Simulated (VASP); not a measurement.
# Ca3Y (Pm-3m) in VASP: further runs

Ca3Y is run at these levels: PBEsol; tasks: single point.

All numbers are computed with VASP 6.6.1; they aren't measurements. Logs are shortened: lines on timing, memory, paths and dates and some standing lists are left out, and cuts for length are marked.

**1. The cell of the first run**

It takes space group Pm-3m (No. 221, cubic). The conventional cell has a = 5.413 Å, b = 5.413 Å, c = 5.413 Å, α = 90.00°, β = 90.00°, γ = 90.00°. Within 5.0 Å of Ca (site symmetry 4/mmm) lie 8 Ca at 3.83 Å and 4 Y at 3.83 Å. Y (site symmetry m-3m) has 12 Ca at 3.83 Å within 5.0 Å.

**2. Single point, PBEsol**

INCAR

```
  PREC = Accurate
  ENCUT = 500
  EDIFF = 1E-6
  ISMEAR = 1
  SIGMA = 0.5
  LREAL = False
  LASPH = True
  NELM = 120
  ALGO = Normal
  ISIF = 2
  LWAVE = False
  LCHARG = False
  GGA = PS
  NBANDS = 28
  GGA_COMPAT = False
```

KPOINTS

```
regular mesh
0
Gamma
  5 5 5
```

POSCAR

```
Ca3Y
1.0
    5.4128070000      0.0000000000      0.0000000000
    0.0000000000      5.4128070000      0.0000000000
    0.0000000000      0.0000000000      5.4128070000
Ca Y
3 1
Direct
    0.0000000000      0.5000000000      0.5000000000
    0.5000000000      0.0000000000      0.5000000000
    0.5000000000      0.5000000000      0.0000000000
    0.0000000000      0.0000000000      0.0000000000
```

Potentials or basis: VASP PAW PBE potentials, release 64 (Ca_sv, Y_sv).

Launch:

```sh
cat potpaw_PBE.64/Ca_sv/POTCAR potpaw_PBE.64/Y_sv/POTCAR > POTCAR
mpirun -np 1 vasp_std > vasp.out
```

OUTCAR:

```text
PREC = Accurate
   ENCUT = 500
   EDIFF = 1E-6
   ISMEAR = 1
   LREAL = False
   LASPH = True
   NELM = 120
   ISIF = 2
   GGA = PS

 ion  position               nearest neighbor table
   1  0.000  0.500  0.500-
   2  0.500  0.000  0.500-
   3  0.500  0.500  0.000-
   4  0.000  0.000  0.000-

  LATTYP: Found a simple cubic cell.
 ALAT       =     5.4128070000

  Lattice vectors:

 A1 = (   5.4128070000,   0.0000000000,   0.0000000000)
 A2 = (   0.0000000000,   5.4128070000,   0.0000000000)
 A3 = (   0.0000000000,   0.0000000000,   5.4128070000)

Analysis of symmetry for initial positions (statically):
=====================================================================
 Subroutine PRICEL returns:
 Original cell was already a primitive cell.

 Routine SETGRP: Setting up the symmetry group for a
 simple cubic supercell.

 Subroutine GETGRP returns: Found 48 space group operations
 (whereof 48 operations were pure point group operations)
 out of a pool of 48 trial point group operations.

The static configuration has the point symmetry O_h .

Analysis of symmetry for dynamics (positions and initial velocities):
=====================================================================
 Subroutine PRICEL returns:
 Original cell was already a primitive cell.

 Routine SETGRP: Setting up the symmetry group for a
 simple cubic supercell.

 Subroutine GETGRP returns: Found 48 space group operations
 (whereof 48 operations were pure point group operations)
 out of a pool of 48 trial point group operations.

The dynamic configuration has the point symmetry O_h .

 Subroutine INISYM returns: Found 48 space group operations
 (whereof 48 operations are pure point group operations),
 and found     1 'primitive' translations

----------------------------------------------------------------------------------------

                                     Primitive cell

  volume of cell :     158.5870

  direct lattice vectors                    reciprocal lattice vectors
     5.412807000  0.000000000  0.000000000     0.184747027  0.000000000  0.000000000
[... 69 lines left out ...]
   ISPIN  =      1    spin polarized calculation?
   LNONCOLLINEAR =      F non collinear calculations
   LSORBIT =      F    spin-orbit coupling
   LASPH  =      T    aspherical Exc in radial PAW
   ENCUT  =  500.0 eV  36.75 Ry    6.06 a.u.   9.87  9.87  9.87*2*pi/ulx,y,z
   NELM   =    120;   NELMIN=  2; NELMDL= -5     # of ELM steps
   EDIFF  = 0.1E-05   stopping-criterion for ELM
   LREAL  =      F    real-space projection
   EDIFFG = 0.1E-04   stopping-criterion for IOM
   NSW    =      0    number of steps for IOM
   IBRION =     -1    ionic relax: 0-MD 1-quasi-New 2-CG
   NFREE  =      0    steps in history (QN), initial steepest desc. (CG)
   ISIF   =      2    stress and relaxation
   ISYM   =      2    0-nonsym 1-usesym 2-fastsym
   POTIM  = 0.5000    time-step for ionic-motion
   TEBEG  =    0.0;   TEEND  =   0.0 temperature during run
   PSTRESS=    0.0 pullay stress
   NELECT =      41.0000    total number of electrons
   NUPDOWN=      -1.0000    fix difference up-down
   EMIN   =  10.00;   EMAX   =-10.00  energy-range for DOS
   EFERMI =   0.00;   METHOD = LEGACY
   ISMEAR =     1;   SIGMA  =   0.50  broadening in eV -4-tet -1-fermi 0-gaus
   EFERMI_NEDOS =   21; number of points for ismear=-14 and -15
   IALGO  =     38    algorithm
   IMIX   =      4    mixing-type and parameters
     AMIX     =   0.40;   BMIX     =  1.00
     AMIX_MAG =   1.60;   BMIX_MAG =  1.00
  volume/ion in A,a.u.               =      39.65       267.55
  Fermi-wavevector in a.u.,A,eV,Ry     =   1.042910  1.970814 14.798535  1.087662
  Thomas-Fermi vector in A             =   2.177596
   LORBIT       =      0    0 simple, 1 ext, 2 COOP (PROOUT), +10 PAW based schemes
   GGA     = PS    functional components
   LHFCALC =     F    Hartree Fock is set to
   AEXX    =    0.0000 exact exchange contribution
   IVDW    =     0    specifies the selected vdW correction
   LEPSILON=     F    determine dielectric tensor
   LRPA    =     F    only Hartree local field effects (RPA)
 non-spin polarized calculation
 Methfessel and Paxton  Order N= 1 SIGMA  =   0.50
  energy-cutoff  :      500.00
  volume of cell :      158.59
 maximum number of plane-waves:      4048
 NGX is ok and might be reduce to    40
   NGX = 19   NGY = 19   NGZ = 19

 number of electron      41.0000007 magnetization

 Free energy of the ion-electron system (eV)
  ---------------------------------------------------
  ext. energy  EPLUGINS =         0.00000000
  ---------------------------------------------------
  free energy    TOTEN  =       -12.66451584 eV

  energy without entropy =      -12.60742056  energy(sigma->0) =      -12.64548408

 E-fermi :   2.1027     XC(G=0):  -8.2191

 val. band max:        2.0995421275   @ k =   0.4000   0.4000   0.2000
 cond. band min:       2.1796613453   @ k =   0.4000   0.4000   0.4000
 fundamental gap:      0.0801192178
 Fermi energy:         2.1026817185

 k-point     1 :       0.0000    0.0000    0.0000
  band No.  band energies     occupation
      1     -41.4442      2.00000
      2     -39.3926      2.00000
      3     -39.3739      2.00000
      4     -39.3739      2.00000
      5     -21.4039      2.00000
      6     -21.4039      2.00000
[... 299 lines left out ...]
     27       3.9725     -0.00000
     28       4.2470     -0.00000

------------------------ aborting loop because EDIFF is reached ----------------------------------------

  FORCE on cell =-STRESS in cart. coord.  units (eV):
  Direction    XX          YY          ZZ          XY          YZ          ZX
  --------------------------------------------------------------------------------------
  -------------------------------------------------------------------------------------
  Total       -1.0895562     -1.0895562     -1.0895562      0.0000000      0.0000000      0.0000000
  in kB      -11.0075985    -11.0075985    -11.0075985      0.0000000      0.0000000      0.0000000
  external PRESSURE =     -11.0075985 kB  Pullay stress =       0.0000000 kB

 VOLUME and BASIS-vectors are now :
 -----------------------------------------------------------------------------
  energy-cutoff  :      500.00
  volume of cell :      158.59
      direct lattice vectors                 reciprocal lattice vectors
     5.412807000  0.000000000  0.000000000     0.184747027  0.000000000  0.000000000
     0.000000000  5.412807000  0.000000000     0.000000000  0.184747027  0.000000000
     0.000000000  0.000000000  5.412807000     0.000000000  0.000000000  0.184747027

 POSITION                                       TOTAL-FORCE (eV/Angst)
 -----------------------------------------------------------------------------------
      0.00000      2.70640      2.70640         0.000000      0.000000      0.000000
      2.70640      0.00000      2.70640         0.000000      0.000000      0.000000
      2.70640      2.70640      0.00000         0.000000      0.000000      0.000000
      0.00000      0.00000      0.00000         0.000000      0.000000      0.000000
 -----------------------------------------------------------------------------------
    total drift:                               -0.000000      0.000000     -0.000000

  FREE ENERGIE OF THE ION-ELECTRON SYSTEM (eV)
  ---------------------------------------------------
  free  energy   TOTEN  =       -12.6645158381 eV

  energy  without entropy=      -12.6074205621  energy(sigma->0) =      -12.64548408
```

stdout:

```text
POSCAR found type information on POSCAR CaY
 POSCAR found :  2 types and       4 ions
 scaLAPACK will be used
 -----------------------------------------------------------------------------
|                                                                             |
|                                                                             |
|     You enforced a specific xc type in the INCAR file but a different       |
|     I HOPE YOU KNOW WHAT YOU ARE DOING!                                     |
|                                                                             |
 -----------------------------------------------------------------------------

 LDA part: xc-table for (Slater+PW92), standard interpolation
 POSCAR, INCAR and KPOINTS ok, starting setup
 FFT: planning ... GRIDC
 FFT: planning ... GRID_SOFT
 FFT: planning ... GRID
 WAVECAR not read
 entering main loop
```

Run time: 25 s. Hardware: 1 thread of Intel Xeon Platinum 8559C (Emerald Rapids), shared host; peak memory 0.25 GiB.

Results:

```
Free energy            : -12.6645 eV
Pressure               : -1.1 GPa
Band gap on the k mesh : zero (an odd number of electrons rules out a gap without spin polarisation)
```

Caveat: so wide a smearing shifts energies and pressures; the PAW data sets were made with another functional, which shifts forces and pressure a little.

(Continued in part 2 of 2.)
